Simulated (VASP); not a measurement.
# Li2Pt (P6/mmm) in VASP: a series of runs

Runs on Li2Pt. Level: PBEsol. Tasks: single point.

Everything below comes from runs of VASP 6.6.1. Logs are shortened: lines on timing, memory, paths and dates and some standing lists are left out, and cuts for length are marked.

### Step 1. The cell of the first run

It takes space group P6/mmm (No. 191, hexagonal). Conventional cell: a = 4.186 Å, b = 4.186 Å, c = 2.661 Å, α = 90.00°, β = 90.00°, γ = 120.00°. Li (site symmetry -6m2) has 5 Li at 2.42 to 2.66 Å and 6 Pt at 2.76 Å within 3.2 Å. Within 3.5 Å of Pt (site symmetry 6/mmm) lie 2 Pt at 2.66 Å and 12 Li at 2.76 Å.

### Step 2. Single point, PBEsol

The input, INCAR:

```
SYSTEM = Li2Pt
PREC = Accurate ; ENCUT = 750
EDIFF = 1E-6 ; ISMEAR = -1
SIGMA = 0.1 ; LREAL = .FALSE.
LASPH = .TRUE. ; NELM = 120
ALGO = Normal ; ISIF = 2
LWAVE = .FALSE. ; LCHARG = .FALSE.
GGA = PS ; NBANDS = 15
GGA_COMPAT = .FALSE.
```

The input, KPOINTS:

```
regular mesh
0
G
  5 5 7
  0 0 0
```

The input, POSCAR:

```
Li2Pt
1.0
    4.1860000000      0.0000000000      0.0000000000
   -2.0930000000      3.6251800000      0.0000000000
    0.0000000000      0.0000000000      2.6610000000
Li Pt
2 1
Direct
    0.3333333333      0.6666666667      0.5000000000
    0.6666666667      0.3333333333      0.5000000000
    0.0000000000      0.0000000000      0.0000000000
```

Potentials or basis: VASP PAW PBE potentials, release 64 (Li_sv, Pt).

The run is started by

```bash
$ cat potpaw_PBE.64/Li_sv/POTCAR potpaw_PBE.64/Pt/POTCAR > POTCAR
$ mpirun -np 1 vasp_std > vasp.out
```

OUTCAR:

```text
SYSTEM = Li2Pt
   PREC = Accurate
   ENCUT = 750
   EDIFF = 1E-6
   ISMEAR = -1
   LREAL = .FALSE.
   LASPH = .TRUE.
   NELM = 120
   ISIF = 2
   GGA = PS

 ion  position               nearest neighbor table
   1  0.333  0.667  0.500-   2 2.42   2 2.42   2 2.42   3 2.76   3 2.76   3 2.76   3 2.76   3 2.76
                             3 2.76
   2  0.667  0.333  0.500-   1 2.42   1 2.42   1 2.42   3 2.76   3 2.76   3 2.76   3 2.76   3 2.76
                             3 2.76
   3  0.000  0.000  0.000-   1 2.76   1 2.76   2 2.76   2 2.76   1 2.76   2 2.76   1 2.76   2 2.76
                             2 2.76   2 2.76   1 2.76   1 2.76

  LATTYP: Found a hexagonal cell.
 ALAT       =     4.1860000000
 C/A-ratio  =     0.6356903966

  Lattice vectors:

 A1 = (   4.1860000000,   0.0000000000,   0.0000000000)
 A2 = (  -2.0930000000,   3.6251800000,   0.0000000000)
 A3 = (   0.0000000000,   0.0000000000,   2.6610000000)

Analysis of symmetry for initial positions (statically):
=====================================================================
 Subroutine PRICEL returns:
 Original cell was already a primitive cell.

 Routine SETGRP: Setting up the symmetry group for a
 hexagonal supercell.

 Subroutine GETGRP returns: Found 24 space group operations
 (whereof 24 operations were pure point group operations)
 out of a pool of 24 trial point group operations.

The static configuration has the point symmetry D_6h.

Analysis of symmetry for dynamics (positions and initial velocities):
=====================================================================
 Subroutine PRICEL returns:
 Original cell was already a primitive cell.

 Routine SETGRP: Setting up the symmetry group for a
 hexagonal supercell.

 Subroutine GETGRP returns: Found 24 space group operations
 (whereof 24 operations were pure point group operations)
 out of a pool of 24 trial point group operations.

The dynamic configuration has the point symmetry D_6h.

 Subroutine INISYM returns: Found 24 space group operations
 (whereof 24 operations are pure point group operations),
 and found     1 'primitive' translations

----------------------------------------------------------------------------------------

                                     Primitive cell

  volume of cell :      40.3807

  direct lattice vectors                    reciprocal lattice vectors
     4.186000000  0.000000000  0.000000000     0.238891543  0.137924186  0.000000000
    -2.093000000  3.625180000  0.000000000     0.000000000  0.275848372  0.000000000
     0.000000000  0.000000000  2.661000000     0.000000000  0.000000000  0.375798572

  length of vectors
     4.186000000  4.185997973  2.661000000     0.275848238  0.275848372  0.375798572

  position of ions in fractional coordinates (direct lattice)
     0.333333333  0.666666667  0.500000000
     0.666666667  0.333333333  0.500000000
     0.000000000  0.000000000  0.000000000

  ion indices of the primitive-cell ions
   primitive index   ion index
                 1           1
                 2           2
                 3           3

----------------------------------------------------------------------------------------

 KPOINTS: regular mesh

Automatic generation of k-mesh.
 Grid dimensions read from file:
 generate k-points for:    5    5    7

 Generating k-lattice:

  Cartesian coordinates                     Fractional coordinates (reciprocal lattice)
     0.047778309  0.027584837  0.000000000     0.200000000  0.000000000  0.000000000
     0.000000000  0.055169674  0.000000000     0.000000000  0.200000000  0.000000000
     0.000000000  0.000000000  0.053685510     0.000000000  0.000000000  0.142857143

  Length of vectors
     0.055169648  0.055169674  0.053685510

  Shift w.r.t. Gamma in fractional coordinates (k-lattice)
     0.000000000  0.000000000  0.000000000

 Subroutine IBZKPT returns following result:
 ===========================================

 Found     20 irreducible k-points:

 Following reciprocal coordinates:
            Coordinates               Weight
  0.000000  0.000000  0.000000      1.000000
  0.200000  0.000000  0.000000      6.000000
  0.400000  0.000000  0.000000      6.000000
  0.200000  0.200000  0.000000      6.000000
  0.400000  0.200000  0.000000      6.000000
  0.000000  0.000000  0.142857      2.000000
[... 12 lines left out ...]
  0.200000  0.200000  0.428571     12.000000
  0.400000  0.200000  0.428571     12.000000
   k-points           NKPTS =     20   k-points in BZ     NKDIM =     20   number of bands    NBANDS=     15
   number of dos      NEDOS =    301   number of ions     NIONS =      3
   total plane-waves  NPLWV =  38400
   dimension x,y,z NGX =    40 NGY =   40 NGZ =   24
   dimension x,y,z NGXF=    80 NGYF=   80 NGZF=   48
   ions per type =               2   1
   NGX,Y,Z   is equivalent  to a cutoff of  15.89, 15.89, 14.99 a.u.
   NGXF,Y,Z  is equivalent  to a cutoff of  31.77, 31.77, 29.99 a.u.
 SYSTEM =  Li2Pt
   PREC   = accura    normal or accurate (medium, high low for compatibility)
   ISTART =      0    job   : 0-new  1-cont  2-samecut
   ICHARG =      2    charge: 1-file 2-atom 10-const
   ISPIN  =      1    spin polarized calculation?
   LNONCOLLINEAR =      F non collinear calculations
   LSORBIT =      F    spin-orbit coupling
   LASPH  =      T    aspherical Exc in radial PAW
   ENCUT  =  750.0 eV  55.12 Ry    7.42 a.u.   9.35  9.35  5.94*2*pi/ulx,y,z
   NELM   =    120;   NELMIN=  2; NELMDL= -5     # of ELM steps
   EDIFF  = 0.1E-05   stopping-criterion for ELM
   LREAL  =      F    real-space projection
   EDIFFG = 0.1E-04   stopping-criterion for IOM
   NSW    =      0    number of steps for IOM
   IBRION =     -1    ionic relax: 0-MD 1-quasi-New 2-CG
   NFREE  =      0    steps in history (QN), initial steepest desc. (CG)
   ISIF   =      2    stress and relaxation
   ISYM   =      2    0-nonsym 1-usesym 2-fastsym
   POTIM  = 0.5000    time-step for ionic-motion
   TEBEG  =    0.0;   TEEND  =   0.0 temperature during run
   PSTRESS=    0.0 pullay stress
   NELECT =      16.0000    total number of electrons
   NUPDOWN=      -1.0000    fix difference up-down
   EMIN   =  10.00;   EMAX   =-10.00  energy-range for DOS
   EFERMI =   0.00;   METHOD = LEGACY
   ISMEAR =    -1;   SIGMA  =   0.10  broadening in eV -4-tet -1-fermi 0-gaus
   EFERMI_NEDOS =   21; number of points for ismear=-14 and -15
   IALGO  =     38    algorithm
   IMIX   =      4    mixing-type and parameters
     AMIX     =   0.40;   BMIX     =  1.00
     AMIX_MAG =   1.60;   BMIX_MAG =  1.00
  volume/ion in A,a.u.               =      13.46        90.83
  Fermi-wavevector in a.u.,A,eV,Ry     =   1.202422  2.272248 19.671559  1.445819
  Thomas-Fermi vector in A             =   2.338204
   LORBIT       =      0    0 simple, 1 ext, 2 COOP (PROOUT), +10 PAW based schemes
   GGA     = PS    functional components
   LHFCALC =     F    Hartree Fock is set to
   AEXX    =    0.0000 exact exchange contribution
   IVDW    =     0    specifies the selected vdW correction
   LEPSILON=     F    determine dielectric tensor
   LRPA    =     F    only Hartree local field effects (RPA)
 non-spin polarized calculation
  energy-cutoff  :      750.00
  volume of cell :       40.38
 maximum number of plane-waves:      1902
 NGX is ok and might be reduce to    40
   NGX = 19   NGY = 19   NGZ = 11

 number of electron      15.9999996 magnetization

 Free energy of the ion-electron system (eV)
  ---------------------------------------------------
  ext. energy  EPLUGINS =         0.00000000
  ---------------------------------------------------
  free energy    TOTEN  =       -12.28684751 eV

  energy without entropy =      -12.23527094  energy(sigma->0) =      -12.26105923

 E-fermi :   5.0812     XC(G=0): -10.3028

 val. band max:        5.0327861164   @ k =   0.2000   0.0000   0.4286
 cond. band min:       5.0833122032   @ k =   0.4000   0.0000   0.1429
 fundamental gap:      0.0505260869
 Fermi energy:         5.0812199651

 k-point     1 :       0.0000    0.0000    0.0000
  band No.  band energies     occupation
      1     -39.9086      2.00000
      2     -39.7958      2.00000
      3      -1.6488      2.00000
      4       0.6115      2.00000
      5       1.7673      2.00000
      6       1.7673      2.00000
      7       4.3743      1.99830
      8       4.3743      1.99830
      9       8.8934      0.00000
     10       8.8934      0.00000
     11      11.4920      0.00000
     12      11.4920      0.00000
     13      14.1833      0.00000
     14      15.1096      0.00000
     15      16.8680      0.00000

 k-point     2 :       0.2000    0.0000    0.0000
  band No.  band energies     occupation
      1     -39.8989      2.00000
      2     -39.8052      2.00000
      3      -1.4385      2.00000
      4       0.7700      2.00000
      5       1.7800      2.00000
      6       2.0354      2.00000
      7       4.3299      1.99891
      8       4.3657      1.99844
      9       6.6877      0.00000
     10       7.4585      0.00000
     11      12.4126      0.00000
     12      13.3691      0.00000
     13      15.0239      0.00000
     14      16.7685      0.00000
     15      17.4956      0.00000
[... 293 lines left out ...]
      3       1.0397      2.00000
      4       1.1494      2.00000
      5       2.2495      2.00000
      6       2.6605      2.00000
      7       3.3746      2.00000
      8       5.1885      0.50965
      9       7.2398      0.00000
     10       9.7968      0.00000
     11      10.9847      0.00000
     12      12.6139      0.00000
     13      12.9480      0.00000
     14      15.9302      0.00000
     15      16.2071      0.00000

 k-point    20 :       0.4000    0.2000    0.4286
  band No.  band energies     occupation
      1     -39.8348      2.00000
      2     -39.8128      2.00000
      3       0.9683      2.00000
      4       1.0624      2.00000
      5       2.4776      2.00000
      6       3.0742      2.00000
      7       3.6794      2.00000
      8       5.3542      0.12252
      9       6.3039      0.00001
     10       8.6588      0.00000
     11      10.8457      0.00000
     12      13.0043      0.00000
     13      13.0156      0.00000
     14      15.5042      0.00000
     15      17.6237      0.00000

------------------------ aborting loop because EDIFF is reached ----------------------------------------

  FORCE on cell =-STRESS in cart. coord.  units (eV):
  Direction    XX          YY          ZZ          XY          YZ          ZX
  --------------------------------------------------------------------------------------
  -------------------------------------------------------------------------------------
  Total       -0.0964057     -0.0964056     -0.9300675      0.0000000     -0.0000000      0.0000000
  in kB       -3.8250716     -3.8250666    -36.9021263      0.0000000     -0.0000000      0.0000000
  external PRESSURE =     -14.8507548 kB  Pullay stress =       0.0000000 kB

 VOLUME and BASIS-vectors are now :
 -----------------------------------------------------------------------------
  energy-cutoff  :      750.00
  volume of cell :       40.38
      direct lattice vectors                 reciprocal lattice vectors
     4.186000000  0.000000000  0.000000000     0.238891543  0.137924186  0.000000000
    -2.093000000  3.625180000  0.000000000     0.000000000  0.275848372  0.000000000
     0.000000000  0.000000000  2.661000000     0.000000000  0.000000000  0.375798572

 POSITION                                       TOTAL-FORCE (eV/Angst)
 -----------------------------------------------------------------------------------
     -0.00000      2.41679      1.33050        -0.000000      0.000000     -0.000000
      2.09300      1.20839      1.33050         0.000000      0.000000      0.000000
      0.00000      0.00000      0.00000        -0.000000      0.000000      0.000000
 -----------------------------------------------------------------------------------
    total drift:                               -0.000000      0.000000      0.000000

  FREE ENERGIE OF THE ION-ELECTRON SYSTEM (eV)
  ---------------------------------------------------
  free  energy   TOTEN  =       -12.2868475147 eV

  energy  without entropy=      -12.2352709365  energy(sigma->0) =      -12.26105923
```

It took 35 s on 1 thread of Intel Xeon 8259CL, shared host; peak memory 0.2 GiB.

Results:

```
Free energy            : -12.2868 eV
Pressure               : -1.5 GPa
Band gap on the k mesh : zero (band 8 reaches 5.35 eV, above the bottom of band 9 at 4.32 eV)
```

Caveat: the PAW data sets were made with another functional, which shifts forces and pressure a little; spin-orbit coupling is left out, which moves the levels of the heavy elements.

### Step 3. Single point, PBEsol

The input, INCAR:

```
  PREC = Accurate
  ENCUT = 750
  EDIFF = 1E-6
  ISMEAR = -1
  SIGMA = 0.1
  LREAL = False
  LASPH = True
  NELM = 120
  ALGO = Normal
  ISIF = 2
  LWAVE = False
  LCHARG = False
  GGA = PS
  NBANDS = 15
  GGA_COMPAT = False
```

The input, KPOINTS:

```
regular mesh
0
Gamma
  5 5 7
```

POSCAR is that of step 2.

Potentials or basis: VASP PAW PBE potentials, release 64 (Li_sv, Pt).

The run is started by

```bash
$ cat potpaw_PBE.64/Li_sv/POTCAR potpaw_PBE.64/Pt/POTCAR > POTCAR
$ mpirun -np 1 vasp_std > vasp.out
```

OUTCAR:

```text
PREC = Accurate
   ENCUT = 750
   EDIFF = 1E-6
   ISMEAR = -1
   LREAL = False
   LASPH = True
   NELM = 120
   ISIF = 2
   GGA = PS

 ion  position               nearest neighbor table
   1  0.333  0.667  0.500-   2 2.42   2 2.42   2 2.42   3 2.76   3 2.76   3 2.76   3 2.76   3 2.76
                             3 2.76
   2  0.667  0.333  0.500-   1 2.42   1 2.42   1 2.42   3 2.76   3 2.76   3 2.76   3 2.76   3 2.76
                             3 2.76
   3  0.000  0.000  0.000-   1 2.76   1 2.76   2 2.76   2 2.76   1 2.76   2 2.76   1 2.76   2 2.76
                             2 2.76   2 2.76   1 2.76   1 2.76

[... 551 lines left out ...]
  Direction    XX          YY          ZZ          XY          YZ          ZX
  --------------------------------------------------------------------------------------
  -------------------------------------------------------------------------------------
  Total       -0.0964057     -0.0964056     -0.9300675      0.0000000     -0.0000000      0.0000000
  in kB       -3.8250716     -3.8250666    -36.9021263      0.0000000     -0.0000000      0.0000000
  external PRESSURE =     -14.8507548 kB  Pullay stress =       0.0000000 kB

 VOLUME and BASIS-vectors are now :
 -----------------------------------------------------------------------------
  energy-cutoff  :      750.00
  volume of cell :       40.38
      direct lattice vectors                 reciprocal lattice vectors
     4.186000000  0.000000000  0.000000000     0.238891543  0.137924186  0.000000000
    -2.093000000  3.625180000  0.000000000     0.000000000  0.275848372  0.000000000
     0.000000000  0.000000000  2.661000000     0.000000000  0.000000000  0.375798572

 POSITION                                       TOTAL-FORCE (eV/Angst)
 -----------------------------------------------------------------------------------
     -0.00000      2.41679      1.33050        -0.000000      0.000000     -0.000000
      2.09300      1.20839      1.33050         0.000000      0.000000      0.000000
      0.00000      0.00000      0.00000        -0.000000      0.000000      0.000000
 -----------------------------------------------------------------------------------
    total drift:                               -0.000000      0.000000      0.000000

  FREE ENERGIE OF THE ION-ELECTRON SYSTEM (eV)
  ---------------------------------------------------
  free  energy   TOTEN  =       -12.2868475147 eV

  energy  without entropy=      -12.2352709365  energy(sigma->0) =      -12.26105923
```

OSZICAR:

```text
N       E                     dE             d eps       ncg     rms          rms(c)
DAV:   1     0.918208669030E+02    0.91821E+02   -0.90120E+03   600   0.143E+03
DAV:   2    -0.517170395690E+01   -0.96993E+02   -0.88304E+02   733   0.286E+02
DAV:   3    -0.129762604953E+02   -0.78046E+01   -0.76274E+01  1129   0.540E+01
DAV:   4    -0.130868998894E+02   -0.11064E+00   -0.11037E+00   677   0.891E+00
DAV:   5    -0.130888180945E+02   -0.19182E-02   -0.19181E-02   809   0.905E-01    0.781E+00
DAV:   6    -0.125170981218E+02    0.57172E+00   -0.31387E+00   656   0.145E+01    0.288E+00
DAV:   7    -0.123034323888E+02    0.21367E+00   -0.37924E-01   656   0.536E+00    0.991E-01
DAV:   8    -0.122895565460E+02    0.13876E-01   -0.19584E-02   851   0.987E-01    0.489E-01
DAV:   9    -0.122867875516E+02    0.27690E-02   -0.70947E-03   811   0.685E-01    0.808E-02
DAV:  10    -0.122868436487E+02   -0.56097E-04   -0.13992E-04   785   0.997E-02    0.201E-02
DAV:  11    -0.122868475411E+02   -0.38924E-05   -0.11094E-05   894   0.289E-02    0.308E-03
DAV:  12    -0.122868475147E+02    0.26355E-07   -0.21219E-07   601   0.470E-03
   1 F= -.12286848E+02 E0= -.12261059E+02  d E =-.515766E-01
```

It took 33 s on 1 thread of Intel Xeon 8259CL, shared host; peak memory 0.2 GiB.

What came out:

| Item | Value |
| --- | --- |
| Free energy | -12.2868 eV |
| Pressure | -1.5 GPa |
| Band gap on the k mesh | zero (band 8 reaches 5.35 eV, above the bottom of band 9 at 4.32 eV) |

Stress tensor (GPa, compression positive):
```
-0.38  0.00  0.00
 0.00 -0.38  0.00
 0.00  0.00 -3.69
```

Levels at points of the mesh, in eV from the Fermi level:
```tsv
k point	band 4	band 5	band 6	band 7	band 8	band 9	band 10	band 11	band 12	band 13
(0.00, 0.00, 0.00)	-4.47	-3.31	-3.31	-0.71	-0.71	3.81	3.81	6.41	6.41	9.10
```

Caveat: the PAW data sets were made with another functional, which shifts forces and pressure a little; spin-orbit coupling is left out, which moves the levels of the heavy elements.
